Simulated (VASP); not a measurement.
# Si32B (a cell with a defect) in VASP: single point with PBE

Aim: the single point of Si32B (a cell with a defect) with PBE.

Everything below comes from runs of VASP 6.6.1. Logs are shortened: lines on timing, memory, paths and dates and some standing lists are left out, and cuts for length are marked.

## (1) The cell of the first run

The cell holds a defect, 33 atoms: a = 9.474 Å, b = 9.474 Å, c = 9.474 Å, α = 109.47°, β = 109.47°, γ = 109.47°.

## (2) Single point, PBE

File INCAR:

```
ALGO = Normal
EDIFF = 1E-6
ENCUT = 420
GGA = PE
GGA_COMPAT = F
ISIF = 2
ISMEAR = -1
LASPH = T
LCHARG = F
LREAL = Auto
LWAVE = F
NBANDS = 88
NELECT = 130.0
NELM = 120
PREC = Accurate
SIGMA = 0.01
```

File KPOINTS:

```
Automatic mesh
0
Gamma
  1 1 1
  0.25 0.25 0.25
```

File POSCAR:

```
Si32B
1.0
   -5.4697269700      5.4697269700      5.4697269700
    5.4697269700     -5.4697269700      5.4697269700
    5.4697269700      5.4697269700     -5.4697269700
Si B
32 1
Direct
   -0.0107428610     -0.0099418174      0.2429830001
    0.0027436941      0.2547034477      0.0063698126
   -0.0057225710      0.5021859263      0.7538049709
    0.0045368488      0.7515022641      0.4997949039
    0.2539146788      0.0035698147      0.0063917918
    0.2459951717      0.2468031563      0.7564088857
    0.2130012932      0.4882459406      0.4998776271
    0.2473573694      0.7410350579      0.2458158961
    0.5013616744     -0.0049470041      0.7537643438
    0.4873894275      0.2140036136      0.4998802585
    0.5203797516      0.5211362148      0.2539248522
    0.4961077514      0.7481060839     -0.0068073915
    0.7506685123      0.0054370880      0.4998005403
    0.7402266512      0.2481481610      0.2457743035
    0.7472993426      0.4969208086     -0.0068264409
    0.7660562654      0.7667988963      0.7453848204
   -0.0024520438     -0.0016189467      0.4997253249
   -0.0173452418      0.2373250136      0.2421419453
   -0.0035324782      0.4972953859     -0.0002296025
    0.0119548518      0.7564904745      0.7528014763
    0.2365394167     -0.0165389255      0.2421756647
    0.2567037354      0.2575222178      0.0155200949
    0.2403106995      0.4949657088      0.7574538896
    0.2527950590      0.7494356386      0.4998269719
    0.4964734981     -0.0027276055     -0.0002485991
    0.4941505708      0.2410962566      0.7574269004
    0.4264722363      0.4274646646      0.4993500776
    0.5026899252      0.7597557492      0.2467828212
    0.7556800632      0.0127199151      0.7527848193
    0.7485877581      0.2536922016      0.4998282054
    0.7589615694      0.5034866869      0.2467607545
    0.7408089319      0.7416267549     -0.0160089581
    0.5994435116      0.6002362505      0.4996437785
```

Potentials or basis: VASP PAW PBE potentials, release 64 (Si, B).

The run is started by

```sh
$ cat potpaw_PBE.64/Si/POTCAR potpaw_PBE.64/B/POTCAR > POTCAR
$ mpirun -np 1 vasp_std > vasp.out
```

OUTCAR:

```text
EDIFF = 1E-6
   ENCUT = 420
   GGA = PE
   ISIF = 2
   ISMEAR = -1
   LASPH = T
   LREAL = Auto
   NELECT = 130.0
   NELM = 120
   PREC = Accurate

 ion  position               nearest neighbor table
   1  0.989  0.990  0.243-  18 2.37  21 2.37  17 2.38  32 2.39
   2  0.003  0.255  0.006-  19 2.34  29 2.35  18 2.36  22 2.37
   3  0.994  0.502  0.754-  19 2.34  23 2.34  20 2.36  30 2.36
   4  0.005  0.752  0.500-  24 2.36  20 2.36  31 2.36  17 2.36
   5  0.254  0.004  0.006-  25 2.34  20 2.35  21 2.36  22 2.37
   6  0.246  0.247  0.756-  23 2.37  26 2.37  17 2.38  22 2.39
   7  0.213  0.488  0.500-  27 2.28  23 2.34  18 2.34  24 2.38
   8  0.247  0.741  0.246-  19 2.34  21 2.34  28 2.36  24 2.36
   9  0.501  0.995  0.754-  25 2.34  26 2.34  29 2.36  24 2.36
  10  0.487  0.214  0.500-  27 2.28  26 2.34  21 2.34  30 2.38
  11  0.520  0.521  0.254-  33 1.96  31 2.34  28 2.34  22 2.43  27 3.04
  12  0.496  0.748  0.993-  25 2.34  28 2.35  23 2.36  32 2.37
  13  0.751  0.005  0.500-  30 2.36  29 2.36  28 2.36  17 2.36
  14  0.740  0.248  0.246-  25 2.34  18 2.34  31 2.36  30 2.36
  15  0.747  0.497  0.993-  19 2.34  31 2.35  26 2.36  32 2.37
  16  0.766  0.767  0.745-  33 1.96  20 2.34  29 2.34  32 2.43  27 3.04
  17  0.998  0.998  0.500-   4 2.36  13 2.36   6 2.38   1 2.38
  18  0.983  0.237  0.242-  14 2.34   7 2.34   2 2.36   1 2.37
  19  0.996  0.497  1.000-  15 2.34   3 2.34   2 2.34   8 2.34
  20  0.012  0.756  0.753-  16 2.34   5 2.35   4 2.36   3 2.36
  21  0.237  0.983  0.242-   8 2.34  10 2.34   5 2.36   1 2.37
  22  0.257  0.258  0.016-   2 2.37   5 2.37   6 2.39  11 2.43
  23  0.240  0.495  0.757-   7 2.34   3 2.34  12 2.36   6 2.37
  24  0.253  0.749  0.500-   4 2.36   9 2.36   8 2.36   7 2.38
  25  0.496  0.997  1.000-  12 2.34   5 2.34   9 2.34  14 2.34
  26  0.494  0.241  0.757-  10 2.34   9 2.34  15 2.36   6 2.37
  27  0.426  0.427  0.499-  33 1.89   7 2.28  10 2.28  11 3.04  16 3.04
  28  0.503  0.760  0.247-  11 2.34  12 2.35  13 2.36   8 2.36
  29  0.756  0.013  0.753-  16 2.34   2 2.35  13 2.36   9 2.36
  30  0.749  0.254  0.500-  13 2.36   3 2.36  14 2.36  10 2.38
  31  0.759  0.503  0.247-  11 2.34  15 2.35   4 2.36  14 2.36
  32  0.741  0.742  0.984-  12 2.37  15 2.37   1 2.39  16 2.43
  33  0.599  0.600  0.500-  27 1.89  11 1.96  16 1.96

  LATTYP: Found a body centered cubic cell.
 ALAT       =    10.9394539400

  Lattice vectors:

 A1 = (  -5.4697269700,   5.4697269700,   5.4697269700)
 A2 = (   5.4697269700,  -5.4697269700,   5.4697269700)
 A3 = (   5.4697269700,   5.4697269700,  -5.4697269700)

Analysis of symmetry for initial positions (statically):
=====================================================================
 Subroutine PRICEL returns:
 Original cell was already a primitive cell.

 Routine SETGRP: Setting up the symmetry group for a
 body centered cubic supercell.

 Subroutine GETGRP returns: Found  1 space group operations
 (whereof  1 operations were pure point group operations)
 out of a pool of 48 trial point group operations.

The static configuration has the point symmetry C_1 .

Analysis of symmetry for dynamics (positions and initial velocities):
=====================================================================
 Subroutine PRICEL returns:
 Original cell was already a primitive cell.

 Routine SETGRP: Setting up the symmetry group for a
 body centered cubic supercell.

 Subroutine GETGRP returns: Found  1 space group operations
 (whereof  1 operations were pure point group operations)
 out of a pool of 48 trial point group operations.

The dynamic configuration has the point symmetry C_1 .

 Subroutine INISYM returns: Found  1 space group operations
 (whereof  1 operations are pure point group operations),
 and found     1 'primitive' translations

----------------------------------------------------------------------------------------

                                     Primitive cell

  volume of cell :     654.5713

  direct lattice vectors                    reciprocal lattice vectors
    -5.469726970  5.469726970  5.469726970     0.000000000  0.091412241  0.091412241
     5.469726970 -5.469726970  5.469726970     0.091412241  0.000000000  0.091412241
     5.469726970  5.469726970 -5.469726970     0.091412241  0.091412241  0.000000000

  length of vectors
     9.473845016  9.473845016  9.473845016     0.129276431  0.129276431  0.129276431

  position of ions in fractional coordinates (direct lattice)
     0.989257139  0.990058183  0.242983000
     0.002743694  0.254703448  0.006369813
     0.994277429  0.502185926  0.753804971
     0.004536849  0.751502264  0.499794904
     0.253914679  0.003569815  0.006391792
     0.245995172  0.246803156  0.756408886
[... 25 lines left out ...]
     0.740808932  0.741626755  0.983991042
     0.599443512  0.600236250  0.499643779

  ion indices of the primitive-cell ions
   primitive index   ion index
                 1           1
                 2           2
                 3           3
                 4           4
                 5           5
                 6           6
[... 25 lines left out ...]
                32          32
                33          33

----------------------------------------------------------------------------------------

 KPOINTS: Automatic mesh

Automatic generation of k-mesh.
 Grid dimensions read from file:
 generate k-points for:    1    1    1

 Generating k-lattice:

  Cartesian coordinates                     Fractional coordinates (reciprocal lattice)
     0.000000000  0.091412241  0.091412241     1.000000000  0.000000000  0.000000000
     0.091412241  0.000000000  0.091412241     0.000000000  1.000000000  0.000000000
     0.091412241  0.091412241  0.000000000     0.000000000  0.000000000  1.000000000

  Length of vectors
     0.129276431  0.129276431  0.129276431

  Shift w.r.t. Gamma in fractional coordinates (k-lattice)
     0.250000000  0.250000000  0.250000000

 Subroutine IBZKPT returns following result:
 ===========================================

 Found      1 irreducible k-points:

 Following reciprocal coordinates:
            Coordinates               Weight
  0.250000  0.250000  0.250000      2.000000
   k-points           NKPTS =      1   k-points in BZ     NKDIM =      1   number of bands    NBANDS=     88
   number of dos      NEDOS =    301   number of ions     NIONS =     33
   total plane-waves  NPLWV = 262144
   dimension x,y,z NGX =    64 NGY =   64 NGZ =   64
   dimension x,y,z NGXF=   128 NGYF=  128 NGZF=  128
   ions per type =              32   1
   NGX,Y,Z   is equivalent  to a cutoff of  11.23, 11.23, 11.23 a.u.
   NGXF,Y,Z  is equivalent  to a cutoff of  22.46, 22.46, 22.46 a.u.
 SYSTEM =  unknown system
   PREC   = accura    normal or accurate (medium, high low for compatibility)
   ISTART =      0    job   : 0-new  1-cont  2-samecut
   ICHARG =      2    charge: 1-file 2-atom 10-const
   ISPIN  =      1    spin polarized calculation?
   LNONCOLLINEAR =      F non collinear calculations
   LSORBIT =      F    spin-orbit coupling
   LASPH  =      T    aspherical Exc in radial PAW
   ENCUT  =  420.0 eV  30.87 Ry    5.56 a.u.  15.83 15.83 15.83*2*pi/ulx,y,z
   NELM   =    120;   NELMIN=  2; NELMDL= -5     # of ELM steps
   EDIFF  = 0.1E-05   stopping-criterion for ELM
   LREAL  =      T    real-space projection
   EDIFFG = 0.1E-04   stopping-criterion for IOM
   NSW    =      0    number of steps for IOM
   IBRION =     -1    ionic relax: 0-MD 1-quasi-New 2-CG
   NFREE  =      0    steps in history (QN), initial steepest desc. (CG)
   ISIF   =      2    stress and relaxation
   ISYM   =      2    0-nonsym 1-usesym 2-fastsym
   POTIM  = 0.5000    time-step for ionic-motion
   TEBEG  =    0.0;   TEEND  =   0.0 temperature during run
   PSTRESS=    0.0 pullay stress
   NELECT =     130.0000    total number of electrons
   NUPDOWN=      -1.0000    fix difference up-down
   EMIN   =  10.00;   EMAX   =-10.00  energy-range for DOS
   EFERMI =   0.00;   METHOD = LEGACY
   ISMEAR =    -1;   SIGMA  =   0.01  broadening in eV -4-tet -1-fermi 0-gaus
   EFERMI_NEDOS =   21; number of points for ismear=-14 and -15
   IALGO  =     38    algorithm
   IMIX   =      4    mixing-type and parameters
     AMIX     =   0.40;   BMIX     =  1.00
     AMIX_MAG =   1.60;   BMIX_MAG =  1.00
  volume/ion in A,a.u.               =      19.84       133.86
  Fermi-wavevector in a.u.,A,eV,Ry     =   0.955147  1.804966 12.412679  0.912306
  Thomas-Fermi vector in A             =   2.083958
   LORBIT       =      0    0 simple, 1 ext, 2 COOP (PROOUT), +10 PAW based schemes
   GGA     = PE    functional components
   LHFCALC =     F    Hartree Fock is set to
   AEXX    =    0.0000 exact exchange contribution
   IVDW    =     0    specifies the selected vdW correction
   LEPSILON=     F    determine dielectric tensor
   LRPA    =     F    only Hartree local field effects (RPA)
 non-spin polarized calculation
  energy-cutoff  :      420.00
  volume of cell :      654.57
 maximum number of plane-waves:     12788
 NGX is ok and might be reduce to    64
   NGX = 31   NGY = 31   NGZ = 31

 number of electron     130.0000001 magnetization

 Free energy of the ion-electron system (eV)
  ---------------------------------------------------
  ext. energy  EPLUGINS =         0.00000000
  ---------------------------------------------------
  free energy    TOTEN  =      -180.50376251 eV

  energy without entropy =     -180.50376251  energy(sigma->0) =     -180.50376251

 E-fermi :   5.3741     XC(G=0):  -9.3502

 val. band max:        5.1080221104   @ k =   0.2500   0.2500   0.2500
 cond. band min:       6.2949951179   @ k =   0.2500   0.2500   0.2500
 fundamental gap:      1.1869730075
 Fermi energy:         5.3740965041

 k-point     1 :       0.2500    0.2500    0.2500
  band No.  band energies     occupation
      1      -5.6064      2.00000
      2      -5.3818      2.00000
      3      -5.3797      2.00000
      4      -5.3344      2.00000
      5      -3.9056      2.00000
      6      -3.7252      2.00000
[... 69 lines left out ...]
     76       7.4504      0.00000
     77       7.5086      0.00000
 [bands above 77 left out]

------------------------ aborting loop because EDIFF is reached ----------------------------------------

  FORCE on cell =-STRESS in cart. coord.  units (eV):
  Direction    XX          YY          ZZ          XY          YZ          ZX
  --------------------------------------------------------------------------------------
  -------------------------------------------------------------------------------------
  Total       -4.2303360     -4.2304830      5.3714554     -2.3895749      0.0086928     -0.0155748
  in kB      -10.3544852    -10.3548449     13.1475740     -5.8489014      0.0212771     -0.0381220
  external PRESSURE =      -2.5205854 kB  Pullay stress =       0.0000000 kB

 VOLUME and BASIS-vectors are now :
 -----------------------------------------------------------------------------
  energy-cutoff  :      420.00
  volume of cell :      654.57
      direct lattice vectors                 reciprocal lattice vectors
    -5.469726970  5.469726970  5.469726970     0.000000000  0.091412241  0.091412241
     5.469726970 -5.469726970  5.469726970     0.091412241  0.000000000  0.091412241
     5.469726970  5.469726970 -5.469726970     0.091412241  0.091412241  0.000000000

 POSITION                                       TOTAL-FORCE (eV/Angst)
 -----------------------------------------------------------------------------------
      1.33343      1.32467      9.49726        -0.000378      0.000140      0.003184
      1.41299     -1.34331      1.37332         0.002729     -0.001097      0.002123
      1.43150      6.81471      4.06214         0.001279     -0.000555     -0.000069
      6.81944     -1.35196      1.40159         0.001355     -0.001677     -0.001935
     -1.33436      1.40428      1.37341        -0.001148      0.002093      0.001223
      4.14177      4.13293     -1.44188         0.003214      0.004433      0.000612
[... 25 lines left out ...]
      5.38664      5.37769      2.72636        -0.011701     -0.010010      0.018347
      2.73725      2.72858      3.82901        -0.000306     -0.001075      0.020404
 -----------------------------------------------------------------------------------
    total drift:                                0.003353     -0.004912      0.002698

  FREE ENERGIE OF THE ION-ELECTRON SYSTEM (eV)
  ---------------------------------------------------
  free  energy   TOTEN  =      -180.5037625100 eV

  energy  without entropy=     -180.5037625100  energy(sigma->0) =     -180.50376251
```

Wall time 63 s (1 thread of Intel Xeon (Emerald Rapids), shared host); peak memory 0.54 GiB.

What came out:

```
Free energy   : -180.5038 eV
Largest force : 0.032 eV/Å
```

Forces on the atoms (eV/Å):
```
Si   0.000  0.000  0.003
Si   0.003 -0.001  0.002
Si   0.001 -0.001  0.000
Si   0.001 -0.002 -0.002
Si  -0.001  0.002  0.001
Si   0.003  0.004  0.001
Si  -0.016  0.002 -0.001
Si  -0.002 -0.001  0.001
Si   0.000  0.002  0.000
Si   0.002 -0.016 -0.002
Si  -0.015 -0.018  0.003
Si   0.001 -0.002  0.002
Si  -0.004  0.003 -0.004
Si   0.000 -0.001  0.001
Si  -0.001  0.001  0.001
Si   0.024  0.020 -0.005
Si   0.002 -0.002 -0.005
Si   0.003  0.001  0.000
Si  -0.001  0.003  0.003
Si   0.005 -0.006 -0.006
Si   0.001  0.001  0.003
Si   0.003  0.005  0.005
Si  -0.001  0.001 -0.001
Si  -0.002 -0.001 -0.002
Si   0.002 -0.001  0.003
Si   0.002 -0.001  0.001
Si   0.005  0.011 -0.012
Si   0.000  0.007 -0.010
Si  -0.009  0.003 -0.007
Si   0.000 -0.003 -0.002
Si   0.004 -0.002 -0.009
Si  -0.012 -0.010  0.018
B    0.000 -0.001  0.020
```

Levels at points of the mesh, in eV from the Fermi level:
```csv
k point,band 61,band 62,band 63,band 64,band 65,band 66,band 67,band 68,band 69,band 70
"(0.25, 0.25, 0.25)",-0.44,-0.42,-0.40,-0.38,-0.27,0.92,0.93,1.62,1.73,1.74
```

Caveat: the k points lie up to 0.81 Å⁻¹ apart, too coarse for converged energies, forces and pressures; the cell carries a net charge on a neutralising background, which shifts energy and pressure; the cell is charged against a uniform background, so pressure and absolute levels hang on convention.
